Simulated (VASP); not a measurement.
# SrCd2Sb2 (P-3m1) in VASP: a series of runs

SrCd2Sb2 is run at these levels: PBEsol; tasks: single point.

Program: VASP 6.6.1. These are calculated values, not measurements. Logs are shortened: lines on timing, memory, paths and dates and some standing lists are left out, and cuts for length are marked.

## 1. The cell of the first run

Symmetry: P-3m1, No. 164, trigonal system. The conventional cell has a = 4.654 Å, b = 4.654 Å, c = 7.657 Å, α = 90.00°, β = 90.00°, γ = 120.00°. Sr (site symmetry -3m) has 6 Sb at 3.29 Å and 6 Cd at 3.90 Å within 4.3 Å. Within 3.7 Å of Cd (site symmetry 3m) lie 4 Sb at 2.84 to 2.94 Å and 3 Cd at 3.36 Å. Sb (site symmetry 3m) has 4 Cd at 2.84 to 2.94 Å and 3 Sr at 3.29 Å within 3.7 Å.

## 2. Single point, PBEsol (equal strain along all axes, cell held: -1.0 %, then relaxed in part)

INCAR reads:

```
SYSTEM = SrCd2Sb2
ALGO     = Normal         ! electronic algorithm
EDIFF    = 1E-7           ! SCF threshold, eV
ENCUT    = 520            ! plane-wave cutoff, eV
GGA      = PS             ! functional
ISIF     = 2              ! what is computed and relaxed
ISMEAR   = 0              ! smearing method
LASPH    = .TRUE.         ! aspherical terms in the spheres
LCHARG   = .FALSE.        ! write CHGCAR
LREAL    = .FALSE.        ! projectors in reciprocal space
LWAVE    = .FALSE.        ! write WAVECAR
NBANDS   = 30             ! bands
NELM     = 80             ! most SCF steps
PREC     = Accurate       ! precision mode
SIGMA    = 0.1            ! smearing width, eV
```

KPOINTS reads:

```
k-points
0
G
  12 12 6
  0 0 0
```

POSCAR reads:

```
SrCd2Sb2
1.0
    4.6539565356      0.0000000000      0.0000000000
   -2.3269782678      4.0304445879      0.0000000000
    0.0000000000      0.0000000000      7.6572737418
Sr Cd Sb
1 2 2
Direct
    0.0000000000      0.0000000000      0.0000000000
    0.3333333333      0.6666666667      0.6314864370
    0.6666666667      0.3333333333      0.3685135630
    0.3333333333      0.6666666667      0.2474699170
    0.6666666667      0.3333333333      0.7525300830
```

Potentials or basis: VASP PAW PBE potentials, release 64 (Sr_sv, Cd, Sb).

Run with:

```console
cat potpaw_PBE.64/Sr_sv/POTCAR potpaw_PBE.64/Cd/POTCAR potpaw_PBE.64/Sb/POTCAR > POTCAR
mpirun -np 1 vasp_std > vasp.out
```

OUTCAR:

```text
SYSTEM = SrCd2Sb2
   EDIFF = 1E-7
   ENCUT = 520
   GGA = PS
   ISIF = 2
   ISMEAR = 0
   LASPH = .TRUE.
   LREAL = .FALSE.
   NELM = 80
   PREC = Accurate

 ion  position               nearest neighbor table
   1  0.000  0.000  0.000-   4 3.29   5 3.29   4 3.29   5 3.29   5 3.29   4 3.29   2 3.90   3 3.90
                             2 3.90   3 3.90   2 3.90   3 3.90
   2  0.333  0.667  0.631-   5 2.84   5 2.84   5 2.84   4 2.94   3 3.36   3 3.36   3 3.36   1 3.90
                             1 3.90   1 3.90
   3  0.667  0.333  0.369-   4 2.84   4 2.84   4 2.84   5 2.94   2 3.36   2 3.36   2 3.36   1 3.90
                             1 3.90   1 3.90
   4  0.333  0.667  0.247-   3 2.84   3 2.84   3 2.84   2 2.94   1 3.29   1 3.29   1 3.29
   5  0.667  0.333  0.753-   2 2.84   2 2.84   2 2.84   3 2.94   1 3.29   1 3.29   1 3.29

  LATTYP: Found a hexagonal cell.
 ALAT       =     4.6539565356
 C/A-ratio  =     1.6453255812

  Lattice vectors:

 A1 = (   4.6539565356,   0.0000000000,   0.0000000000)
 A2 = (  -2.3269782678,   4.0304445879,   0.0000000000)
 A3 = (   0.0000000000,   0.0000000000,   7.6572737418)

Analysis of symmetry for initial positions (statically):
=====================================================================
 Subroutine PRICEL returns:
 Original cell was already a primitive cell.

 Routine SETGRP: Setting up the symmetry group for a
 hexagonal supercell.

 Subroutine GETGRP returns: Found 12 space group operations
 (whereof 12 operations were pure point group operations)
 out of a pool of 24 trial point group operations.

The static configuration has the point symmetry D_3d.

Analysis of symmetry for dynamics (positions and initial velocities):
=====================================================================
 Subroutine PRICEL returns:
 Original cell was already a primitive cell.

 Routine SETGRP: Setting up the symmetry group for a
 hexagonal supercell.

 Subroutine GETGRP returns: Found 12 space group operations
 (whereof 12 operations were pure point group operations)
 out of a pool of 24 trial point group operations.

The dynamic configuration has the point symmetry D_3d.

 Subroutine INISYM returns: Found 12 space group operations
 (whereof 12 operations are pure point group operations),
 and found     1 'primitive' translations

----------------------------------------------------------------------------------------

                                     Primitive cell

  volume of cell :     143.6314

  direct lattice vectors                    reciprocal lattice vectors
     4.653956536  0.000000000  0.000000000     0.214870937  0.124055793  0.000000000
    -2.326978268  4.030444588  0.000000000     0.000000000  0.248111586  0.000000000
     0.000000000  0.000000000  7.657273742     0.000000000  0.000000000  0.130594783

  length of vectors
     4.653956536  4.653956536  7.657273742     0.248111586  0.248111586  0.130594783

  position of ions in fractional coordinates (direct lattice)
     0.000000000  0.000000000  0.000000000
     0.333333333  0.666666667  0.631486437
     0.666666667  0.333333333  0.368513563
     0.333333333  0.666666667  0.247469917
     0.666666667  0.333333333  0.752530083

  ion indices of the primitive-cell ions
   primitive index   ion index
                 1           1
                 2           2
                 3           3
                 4           4
                 5           5

----------------------------------------------------------------------------------------

 KPOINTS: k-points

Automatic generation of k-mesh.
 Grid dimensions read from file:
 generate k-points for:   12   12    6

 Generating k-lattice:

  Cartesian coordinates                     Fractional coordinates (reciprocal lattice)
     0.017905911  0.010337983  0.000000000     0.083333333 -0.000000000  0.000000000
     0.000000000  0.020675966  0.000000000     0.000000000  0.083333333  0.000000000
     0.000000000  0.000000000  0.021765797     0.000000000  0.000000000  0.166666667

  Length of vectors
     0.020675966  0.020675966  0.021765797

  Shift w.r.t. Gamma in fractional coordinates (k-lattice)
     0.000000000  0.000000000  0.000000000

 Subroutine IBZKPT returns following result:
 ===========================================

 Found    100 irreducible k-points:

 Following reciprocal coordinates:
            Coordinates               Weight
  0.000000  0.000000  0.000000      1.000000
  0.083333 -0.000000  0.000000      6.000000
  0.166667 -0.000000  0.000000      6.000000
  0.250000 -0.000000  0.000000      6.000000
  0.333333 -0.000000  0.000000      6.000000
  0.416667 -0.000000  0.000000      6.000000
[... 16 lines left out ...]
  0.166667 -0.000000  0.166667      6.000000
  0.000000  0.166667  0.166667      6.000000
 [... further k-points ...]
   k-points           NKPTS =    100   k-points in BZ     NKDIM =    100   number of bands    NBANDS=     30
   number of dos      NEDOS =    301   number of ions     NIONS =      5
   total plane-waves  NPLWV =  77760
   dimension x,y,z NGX =    36 NGY =   36 NGZ =   60
   dimension x,y,z NGXF=    72 NGYF=   72 NGZF=  120
   ions per type =               1   2   2
   NGX,Y,Z   is equivalent  to a cutoff of  12.86, 12.86, 13.03 a.u.
   NGXF,Y,Z  is equivalent  to a cutoff of  25.72, 25.72, 26.05 a.u.
 SYSTEM =  SrCd2Sb2
   PREC   = accura    normal or accurate (medium, high low for compatibility)
   ISTART =      0    job   : 0-new  1-cont  2-samecut
   ICHARG =      2    charge: 1-file 2-atom 10-const
   ISPIN  =      1    spin polarized calculation?
   LNONCOLLINEAR =      F non collinear calculations
   LSORBIT =      F    spin-orbit coupling
   LASPH  =      T    aspherical Exc in radial PAW
   ENCUT  =  520.0 eV  38.22 Ry    6.18 a.u.   8.65  8.65 14.24*2*pi/ulx,y,z
   NELM   =     80;   NELMIN=  2; NELMDL= -5     # of ELM steps
   EDIFF  = 0.1E-06   stopping-criterion for ELM
   LREAL  =      F    real-space projection
   EDIFFG = 0.1E-05   stopping-criterion for IOM
   NSW    =      0    number of steps for IOM
   IBRION =     -1    ionic relax: 0-MD 1-quasi-New 2-CG
   NFREE  =      0    steps in history (QN), initial steepest desc. (CG)
   ISIF   =      2    stress and relaxation
   ISYM   =      2    0-nonsym 1-usesym 2-fastsym
   POTIM  = 0.5000    time-step for ionic-motion
   TEBEG  =    0.0;   TEEND  =   0.0 temperature during run
   PSTRESS=    0.0 pullay stress
   NELECT =      44.0000    total number of electrons
   NUPDOWN=      -1.0000    fix difference up-down
   EMIN   =  10.00;   EMAX   =-10.00  energy-range for DOS
   EFERMI =   0.00;   METHOD = LEGACY
   ISMEAR =     0;   SIGMA  =   0.10  broadening in eV -4-tet -1-fermi 0-gaus
   EFERMI_NEDOS =   21; number of points for ismear=-14 and -15
   IALGO  =     38    algorithm
   IMIX   =      4    mixing-type and parameters
     AMIX     =   0.40;   BMIX     =  1.00
     AMIX_MAG =   1.60;   BMIX_MAG =  1.00
  volume/ion in A,a.u.               =      28.73       193.85
  Fermi-wavevector in a.u.,A,eV,Ry     =   1.103594  2.085490 16.570797  1.217919
  Thomas-Fermi vector in A             =   2.240054
   LORBIT       =      0    0 simple, 1 ext, 2 COOP (PROOUT), +10 PAW based schemes
   GGA     = PS    functional components
   LHFCALC =     F    Hartree Fock is set to
   AEXX    =    0.0000 exact exchange contribution
   IVDW    =     0    specifies the selected vdW correction
   LEPSILON=     F    determine dielectric tensor
   LRPA    =     F    only Hartree local field effects (RPA)
 non-spin polarized calculation
 Gauss-broadening in eV      SIGMA  =   0.10
  energy-cutoff  :      520.00
  volume of cell :      143.63
 maximum number of plane-waves:      3891
 NGX is ok and might be reduce to    36
   NGX = 17   NGY = 17   NGZ = 29

 number of electron      44.0000009 magnetization

 Free energy of the ion-electron system (eV)
  ---------------------------------------------------
  ext. energy  EPLUGINS =         0.00000000
  ---------------------------------------------------
  free energy    TOTEN  =       -15.85178324 eV

  energy without entropy =      -15.85134924  energy(sigma->0) =      -15.85156624

 E-fermi :   4.3334     XC(G=0):  -9.6736

 val. band max:        4.3235368966   @ k =   0.0000   0.0000   0.0000
 cond. band min:       4.3791910863   @ k =   0.0000   0.0000   0.1667
 fundamental gap:      0.0556541897
 Fermi energy:         4.3333962848

 k-point     1 :       0.0000    0.0000    0.0000
  band No.  band energies     occupation
      1     -31.3603      2.00000
      2     -13.4996      2.00000
      3     -13.3944      2.00000
      4     -13.3944      2.00000
      5      -6.3085      2.00000
      6      -5.8610      2.00000
[... 22 lines left out ...]
     29       7.4749      0.00000
     30       7.9290      0.00000

 k-point     2 :       0.0833   -0.0000    0.0000
  band No.  band energies     occupation
      1     -31.3600      2.00000
      2     -13.4974      2.00000
      3     -13.4018      2.00000
      4     -13.3959      2.00000
      5      -6.2717      2.00000
      6      -5.8578      2.00000
[... 22 lines left out ...]
     29       7.2987      0.00000
     30       7.9630      0.00000

 k-point     3 :       0.1667   -0.0000    0.0000
  band No.  band energies     occupation
      1     -31.3593      2.00000
      2     -13.4915      2.00000
      3     -13.4216      2.00000
      4     -13.3999      2.00000
      5      -6.1730      2.00000
      6      -5.8504      2.00000
[... 22 lines left out ...]
     29       7.6175      0.00000
     30       8.2392      0.00000

 k-point     4 :       0.2500   -0.0000    0.0000
  band No.  band energies     occupation
      1     -31.3584      2.00000
      2     -13.4836      2.00000
      3     -13.4481      2.00000
      4     -13.4053      2.00000
      5      -6.0468      2.00000
      6      -5.8431      2.00000
[... 22 lines left out ...]
     29       8.2401      0.00000
     30       8.5430      0.00000

 k-point     5 :       0.3333   -0.0000    0.0000
  band No.  band energies     occupation
      1     -31.3574      2.00000
      2     -13.4800      2.00000
      3     -13.4700      2.00000
      4     -13.4107      2.00000
      5      -5.9395      2.00000
      6      -5.8352      2.00000
[... 22 lines left out ...]
     29       8.6098      0.00000
     30       9.2111      0.00000
[... 526 lines left out ...]
     29       7.6909      0.00000
     30       8.1465      0.00000

 k-point    22 :       0.0000    0.0833    0.1667
  band No.  band energies     occupation
      1     -31.3600      2.00000
      2     -13.4976      2.00000
      3     -13.4018      2.00000
      4     -13.3959      2.00000
      5      -6.2332      2.00000
      6      -5.8700      2.00000
[... 22 lines left out ...]
     29       7.6581      0.00000
     30       7.7811      0.00000

 k-point    23 :       0.1667   -0.0000    0.1667
  band No.  band energies     occupation
      1     -31.3593      2.00000
      2     -13.4917      2.00000
      3     -13.4216      2.00000
      4     -13.3999      2.00000
      5      -6.1394      2.00000
      6      -5.8601      2.00000
[... 22 lines left out ...]
     29       7.7017      0.00000
     30       8.7261      0.00000

 k-point    24 :       0.0000    0.1667    0.1667
  band No.  band energies     occupation
      1     -31.3593      2.00000
      2     -13.4917      2.00000
      3     -13.4216      2.00000
      4     -13.3999      2.00000
      5      -6.1433      2.00000
      6      -5.8590      2.00000
[... 22 lines left out ...]
     29       7.8025      0.00000
     30       7.9738      0.00000

 [... further k-points ...]

------------------------ aborting loop because EDIFF is reached ----------------------------------------

  FORCE on cell =-STRESS in cart. coord.  units (eV):
  Direction    XX          YY          ZZ          XY          YZ          ZX
  --------------------------------------------------------------------------------------
  -------------------------------------------------------------------------------------
  Total        1.5158171      1.5158171      1.3096598      0.0000000      0.0000000      0.0000000
  in kB       16.9086108     16.9086108     14.6089707      0.0000000      0.0000000      0.0000000
  external PRESSURE =      16.1420641 kB  Pullay stress =       0.0000000 kB

 VOLUME and BASIS-vectors are now :
 -----------------------------------------------------------------------------
  energy-cutoff  :      520.00
  volume of cell :      143.63
      direct lattice vectors                 reciprocal lattice vectors
     4.653956536  0.000000000  0.000000000     0.214870937  0.124055793  0.000000000
    -2.326978268  4.030444588  0.000000000     0.000000000  0.248111586  0.000000000
     0.000000000  0.000000000  7.657273742     0.000000000  0.000000000  0.130594783

 POSITION                                       TOTAL-FORCE (eV/Angst)
 -----------------------------------------------------------------------------------
      0.00000      0.00000      0.00000        -0.000000      0.000000      0.000000
     -0.00000      2.68696      4.83546         0.000000      0.000000     -0.000228
      2.32698      1.34348      2.82181         0.000000     -0.000000      0.000228
     -0.00000      2.68696      1.89494        -0.000000     -0.000000     -0.018093
      2.32698      1.34348      5.76233         0.000000      0.000000      0.018093
 -----------------------------------------------------------------------------------
    total drift:                                0.000000     -0.000000     -0.000000

  FREE ENERGIE OF THE ION-ELECTRON SYSTEM (eV)
  ---------------------------------------------------
  free  energy   TOTEN  =       -15.8517832368 eV

  energy  without entropy=      -15.8513492424  energy(sigma->0) =      -15.85156624
```

It took 7.9 min on 1 thread of AMD EPYC 7R43 (Zen 3), shared host; peak memory 0.53 GiB.

What came out:

```
Free energy            : -15.8518 eV
Pressure               : 1.6 GPa
Largest force          : 0.018 eV/Å
Band gap on the k mesh : 0.06 eV (least direct gap 0.21 eV)
```

Forces on the atoms (eV/Å):
```
Sr   0.000  0.000  0.000
Cd   0.000  0.000  0.000
Cd   0.000  0.000  0.000
Sb   0.000  0.000 -0.018
Sb   0.000  0.000  0.018
```

Levels at points of the mesh, in eV from the valence-band top:
```csv
k point,band 20,band 21,band 22,band 23,band 24,band 25
"(0.00, 0.00, 0.00)",-0.31,0.00,0.00,0.28,0.69,1.79
"(0.50, 0.00, 0.00)",-2.27,-2.23,-1.46,0.37,2.17,2.34
"(0.00, 0.00, 0.50)",-0.98,-0.76,-0.76,0.09,1.32,2.21
"(0.50, 0.00, 0.50)",-2.42,-1.16,-1.11,0.83,1.19,1.40
```

Caveat: the cell differs from its parent crystal (equal strain along all axes, cell held: -1.0 %, then relaxed in part); semilocal functionals underestimate gaps, and a narrow one can read as zero; the PAW data sets were made with another functional, which shifts forces and pressure a little; spin-orbit coupling is left out, which moves the levels of the heavy elements.

[end of part 1 of 2]
